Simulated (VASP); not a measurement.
# Li3Pt in VASP: a series of runs

Li3Pt is run at these levels: PBEsol; tasks: single point.

All numbers are computed with VASP 6.6.1; they aren't measurements. Logs are shortened: lines on timing, memory, paths and dates and some standing lists are left out, and cuts for length are marked.

## 1. The cell of the first run

Symmetry: Fm-3m, No. 225, cubic system. The conventional cell has a = 6.015 Å, b = 6.015 Å, c = 6.015 Å, α = 90.00°, β = 90.00°, γ = 90.00°. Li (site symmetry -43m) has 10 Li at 2.60 to 3.01 Å and 4 Pt at 2.60 Å within 3.4 Å. Li (site symmetry m-3m) has 8 Li at 2.60 Å and 6 Pt at 3.01 Å within 3.4 Å. Pt (site symmetry m-3m) has 14 Li at 2.60 to 3.01 Å within 3.4 Å.

## 2. Single point, PBEsol

The input, INCAR:

```
SYSTEM = Li3Pt
PREC = Accurate
ENCUT = 520
EDIFF = 1E-6
ISMEAR = 1
SIGMA = 0.2
LREAL = .FALSE.
LASPH = .TRUE.
NELM = 80
ALGO = Normal
ISIF = 2
LWAVE = .FALSE.
LCHARG = .FALSE.
GGA = PS
NBANDS = 18
```

The input, KPOINTS:

```
Automatic mesh
0
G
  10 10 10
  0 0 0
```

The input, POSCAR:

```
Li3Pt
1.0
    0.0000000000      3.0074060000      3.0074060000
    3.0074060000      0.0000000000      3.0074060000
    3.0074060000      3.0074060000      0.0000000000
Li Pt
3 1
Direct
    0.2500000000      0.2500000000      0.2500000000
    0.7500000000      0.7500000000      0.7500000000
    0.5000000000      0.5000000000      0.5000000000
    0.0000000000      0.0000000000      0.0000000000
```

Potentials or basis: VASP PAW PBE potentials, release 64 (Li_sv, Pt).

Run with:

```
cat potpaw_PBE.64/Li_sv/POTCAR potpaw_PBE.64/Pt/POTCAR > POTCAR
mpirun -np 1 vasp_std > vasp.out
```

OUTCAR:

```text
SYSTEM = Li3Pt
   PREC = Accurate
   ENCUT = 520
   EDIFF = 1E-6
   ISMEAR = 1
   LREAL = .FALSE.
   LASPH = .TRUE.
   NELM = 80
   ISIF = 2
   GGA = PS

 ion  position               nearest neighbor table
   1  0.250  0.250  0.250-   4 2.60   4 2.60   4 2.60   4 2.60
   2  0.750  0.750  0.750-   4 2.60   4 2.60   4 2.60   4 2.60
   3  0.500  0.500  0.500-   4 3.01   4 3.01   4 3.01   4 3.01   4 3.01   4 3.01
   4  0.000  0.000  0.000-   2 2.60   1 2.60   2 2.60   1 2.60   2 2.60   2 2.60   1 2.60   1 2.60
                             3 3.01   3 3.01   3 3.01   3 3.01   3 3.01   3 3.01

  LATTYP: Found a face centered cubic cell.
 ALAT       =     6.0148120000

  Lattice vectors:

 A1 = (   0.0000000000,   3.0074060000,   3.0074060000)
 A2 = (   3.0074060000,   0.0000000000,   3.0074060000)
 A3 = (   3.0074060000,   3.0074060000,   0.0000000000)

Analysis of symmetry for initial positions (statically):
=====================================================================
 Subroutine PRICEL returns:
 Original cell was already a primitive cell.

 Routine SETGRP: Setting up the symmetry group for a
 face centered cubic supercell.

 Subroutine GETGRP returns: Found 48 space group operations
 (whereof 48 operations were pure point group operations)
 out of a pool of 48 trial point group operations.

The static configuration has the point symmetry O_h .

Analysis of symmetry for dynamics (positions and initial velocities):
=====================================================================
 Subroutine PRICEL returns:
 Original cell was already a primitive cell.

 Routine SETGRP: Setting up the symmetry group for a
 face centered cubic supercell.

 Subroutine GETGRP returns: Found 48 space group operations
 (whereof 48 operations were pure point group operations)
 out of a pool of 48 trial point group operations.

The dynamic configuration has the point symmetry O_h .

 Subroutine INISYM returns: Found 48 space group operations
 (whereof 48 operations are pure point group operations),
 and found     1 'primitive' translations

----------------------------------------------------------------------------------------

                                     Primitive cell

  volume of cell :      54.4009

  direct lattice vectors                    reciprocal lattice vectors
     0.000000000  3.007406000  3.007406000    -0.166256235  0.166256235  0.166256235
     3.007406000  0.000000000  3.007406000     0.166256235 -0.166256235  0.166256235
     3.007406000  3.007406000  0.000000000     0.166256235  0.166256235 -0.166256235

  length of vectors
     4.253114353  4.253114353  4.253114353     0.287964247  0.287964247  0.287964247

  position of ions in fractional coordinates (direct lattice)
     0.250000000  0.250000000  0.250000000
     0.750000000  0.750000000  0.750000000
     0.500000000  0.500000000  0.500000000
     0.000000000  0.000000000  0.000000000

  ion indices of the primitive-cell ions
   primitive index   ion index
                 1           1
                 2           2
                 3           3
                 4           4

----------------------------------------------------------------------------------------

 KPOINTS: Automatic mesh

Automatic generation of k-mesh.
 Grid dimensions read from file:
 generate k-points for:   10   10   10

 Generating k-lattice:

  Cartesian coordinates                     Fractional coordinates (reciprocal lattice)
    -0.016625624  0.016625624  0.016625624     0.100000000  0.000000000  0.000000000
     0.016625624 -0.016625624  0.016625624     0.000000000  0.100000000  0.000000000
     0.016625624  0.016625624 -0.016625624     0.000000000  0.000000000  0.100000000

  Length of vectors
     0.028796425  0.028796425  0.028796425

  Shift w.r.t. Gamma in fractional coordinates (k-lattice)
     0.000000000  0.000000000  0.000000000

 Subroutine IBZKPT returns following result:
 ===========================================

 Found     47 irreducible k-points:

 Following reciprocal coordinates:
            Coordinates               Weight
  0.000000  0.000000  0.000000      1.000000
  0.100000  0.000000  0.000000      8.000000
  0.200000  0.000000  0.000000      8.000000
  0.300000  0.000000  0.000000      8.000000
  0.400000  0.000000  0.000000      8.000000
  0.500000  0.000000  0.000000      4.000000
[... 16 lines left out ...]
  0.300000  0.300000  0.000000      6.000000
  0.400000  0.300000  0.000000     24.000000
 [... further k-points ...]
   k-points           NKPTS =     47   k-points in BZ     NKDIM =     47   number of bands    NBANDS=     18
   number of dos      NEDOS =    301   number of ions     NIONS =      4
   total plane-waves  NPLWV =  32768
   dimension x,y,z NGX =    32 NGY =   32 NGZ =   32
   dimension x,y,z NGXF=    64 NGYF=   64 NGZF=   64
   ions per type =               3   1
   NGX,Y,Z   is equivalent  to a cutoff of  12.51, 12.51, 12.51 a.u.
   NGXF,Y,Z  is equivalent  to a cutoff of  25.02, 25.02, 25.02 a.u.
 SYSTEM =  Li3Pt
   PREC   = accura    normal or accurate (medium, high low for compatibility)
   ISTART =      0    job   : 0-new  1-cont  2-samecut
   ICHARG =      2    charge: 1-file 2-atom 10-const
   ISPIN  =      1    spin polarized calculation?
   LNONCOLLINEAR =      F non collinear calculations
   LSORBIT =      F    spin-orbit coupling
   LASPH  =      T    aspherical Exc in radial PAW
   ENCUT  =  520.0 eV  38.22 Ry    6.18 a.u.   7.91  7.91  7.91*2*pi/ulx,y,z
   NELM   =     80;   NELMIN=  2; NELMDL= -5     # of ELM steps
   EDIFF  = 0.1E-05   stopping-criterion for ELM
   LREAL  =      F    real-space projection
   EDIFFG = 0.1E-04   stopping-criterion for IOM
   NSW    =      0    number of steps for IOM
   IBRION =     -1    ionic relax: 0-MD 1-quasi-New 2-CG
   NFREE  =      0    steps in history (QN), initial steepest desc. (CG)
   ISIF   =      2    stress and relaxation
   ISYM   =      2    0-nonsym 1-usesym 2-fastsym
   POTIM  = 0.5000    time-step for ionic-motion
   TEBEG  =    0.0;   TEEND  =   0.0 temperature during run
   PSTRESS=    0.0 pullay stress
   NELECT =      19.0000    total number of electrons
   NUPDOWN=      -1.0000    fix difference up-down
   EMIN   =  10.00;   EMAX   =-10.00  energy-range for DOS
   EFERMI =   0.00;   METHOD = LEGACY
   ISMEAR =     1;   SIGMA  =   0.20  broadening in eV -4-tet -1-fermi 0-gaus
   EFERMI_NEDOS =   21; number of points for ismear=-14 and -15
   IALGO  =     38    algorithm
   IMIX   =      4    mixing-type and parameters
     AMIX     =   0.40;   BMIX     =  1.00
     AMIX_MAG =   1.60;   BMIX_MAG =  1.00
  volume/ion in A,a.u.               =      13.60        91.78
  Fermi-wavevector in a.u.,A,eV,Ry     =   1.152897  2.178660 18.084487  1.329172
  Thomas-Fermi vector in A             =   2.289545
   LORBIT       =      0    0 simple, 1 ext, 2 COOP (PROOUT), +10 PAW based schemes
   GGA     = PS    functional components
   LHFCALC =     F    Hartree Fock is set to
   AEXX    =    0.0000 exact exchange contribution
   IVDW    =     0    specifies the selected vdW correction
   LEPSILON=     F    determine dielectric tensor
   LRPA    =     F    only Hartree local field effects (RPA)
 non-spin polarized calculation
 Methfessel and Paxton  Order N= 1 SIGMA  =   0.20
  energy-cutoff  :      520.00
  volume of cell :       54.40
 maximum number of plane-waves:      1477
   NGX = 15   NGY = 15   NGZ = 15

 number of electron      19.0000014 magnetization

 Free energy of the ion-electron system (eV)
  ---------------------------------------------------
  ext. energy  EPLUGINS =         0.00000000
  ---------------------------------------------------
  free energy    TOTEN  =       -14.27616587 eV

  energy without entropy =      -14.27705957  energy(sigma->0) =      -14.27646377

 E-fermi :   3.9782     XC(G=0):  -9.7180

 val. band max:        3.8978387197   @ k =   0.4000   0.1000   0.0000
 cond. band min:       4.0246444857   @ k =  -0.4000   0.4000   0.2000
 fundamental gap:      0.1268057660
 Fermi energy:         3.9782349971

 k-point     1 :       0.0000    0.0000    0.0000
  band No.  band energies     occupation
      1     -41.2559      2.00000
      2     -40.5316      2.00000
      3     -40.5077      2.00000
      4      -1.5719      2.00000
      5       1.1909      2.00000
      6       1.1909      2.00000
[... 10 lines left out ...]
     17      12.0812      0.00000
     18      12.0812      0.00000

 k-point     2 :       0.1000    0.0000    0.0000
  band No.  band energies     occupation
      1     -41.2556      2.00000
      2     -40.5311      2.00000
      3     -40.5082      2.00000
      4      -1.4742      2.00000
      5       1.1960      2.00000
      6       1.2249      2.00000
[... 10 lines left out ...]
     17      12.2792      0.00000
     18      12.8240      0.00000

 k-point     3 :       0.2000    0.0000    0.0000
  band No.  band energies     occupation
      1     -41.2548      2.00000
      2     -40.5297      2.00000
      3     -40.5101      2.00000
      4      -1.1932      2.00000
      5       1.2256      2.00000
      6       1.2868      2.00000
[... 10 lines left out ...]
     17      12.9255      0.00000
     18      13.2318      0.00000

 k-point     4 :       0.3000    0.0000    0.0000
  band No.  band energies     occupation
      1     -41.2539      2.00000
      2     -40.5274      2.00000
      3     -40.5131      2.00000
      4      -0.7804      2.00000
      5       1.2846      2.00000
      6       1.2846      2.00000
[... 375 lines left out ...]
      4      -0.6044      2.00000
      5       1.2425      2.00000
      6       1.2922      2.00000
[... 10 lines left out ...]
     17      13.1815      0.00000
     18      16.2058      0.00000

 k-point    23 :       0.3000    0.3000    0.0000
  band No.  band energies     occupation
      1     -41.2533      2.00000
      2     -40.5273      2.00000
      3     -40.5136      2.00000
      4      -0.5027      2.00000
      5       1.2393      2.00000
      6       1.4366      2.00000
[... 10 lines left out ...]
     17      16.8980      0.00000
     18      17.1835      0.00000

 k-point    24 :       0.4000    0.3000    0.0000
  band No.  band energies     occupation
      1     -41.2528      2.00000
      2     -40.5260      2.00000
      3     -40.5153      2.00000
      4      -0.1715      2.00000
      5       1.2653      2.00000
      6       1.4044      2.00000
[... 10 lines left out ...]
     17      16.8268      0.00000
     18      17.3929      0.00000

 [... further k-points ...]
[... 5 lines left out ...]
  --------------------------------------------------------------------------------------
  -------------------------------------------------------------------------------------
  Total       -0.1162875     -0.1162875     -0.1162875     -0.0000000      0.0000000     -0.0000000
  in kB       -3.4248183     -3.4248183     -3.4248183     -0.0000000      0.0000000     -0.0000000
  external PRESSURE =      -3.4248183 kB  Pullay stress =       0.0000000 kB

 VOLUME and BASIS-vectors are now :
 -----------------------------------------------------------------------------
  energy-cutoff  :      520.00
  volume of cell :       54.40
      direct lattice vectors                 reciprocal lattice vectors
     0.000000000  3.007406000  3.007406000    -0.166256235  0.166256235  0.166256235
     3.007406000  0.000000000  3.007406000     0.166256235 -0.166256235  0.166256235
     3.007406000  3.007406000  0.000000000     0.166256235  0.166256235 -0.166256235

 POSITION                                       TOTAL-FORCE (eV/Angst)
 -----------------------------------------------------------------------------------
      1.50370      1.50370      1.50370        -0.000000      0.000000      0.000000
      4.51111      4.51111      4.51111         0.000000      0.000000     -0.000000
      3.00741      3.00741      3.00741         0.000000     -0.000000      0.000000
      0.00000      0.00000      0.00000         0.000000     -0.000000      0.000000
 -----------------------------------------------------------------------------------
    total drift:                                0.000000     -0.000000      0.000000

  FREE ENERGIE OF THE ION-ELECTRON SYSTEM (eV)
  ---------------------------------------------------
  free  energy   TOTEN  =       -14.2761658722 eV

  energy  without entropy=      -14.2770595701  energy(sigma->0) =      -14.27646377
```

Run time: 29 s. Hardware: 1 thread of Intel Xeon Platinum 8488C (Sapphire Rapids), shared host; peak memory 0.19 GiB.

Results:

| Property | Result |
| --- | --- |
| Free energy | -14.2762 eV |
| Band gap on the k mesh | zero (an odd number of electrons rules out a gap without spin polarisation) |

Caveat: the cutoff is under 1.25 times the usual one of these potentials, so pressure, stress and relaxed cells hold a basis-set (Pulay) error; the PAW data sets were made with another functional, which shifts forces and pressure a little; spin-orbit coupling is left out, which moves the levels of the heavy elements.

[end of part 1 of 2]
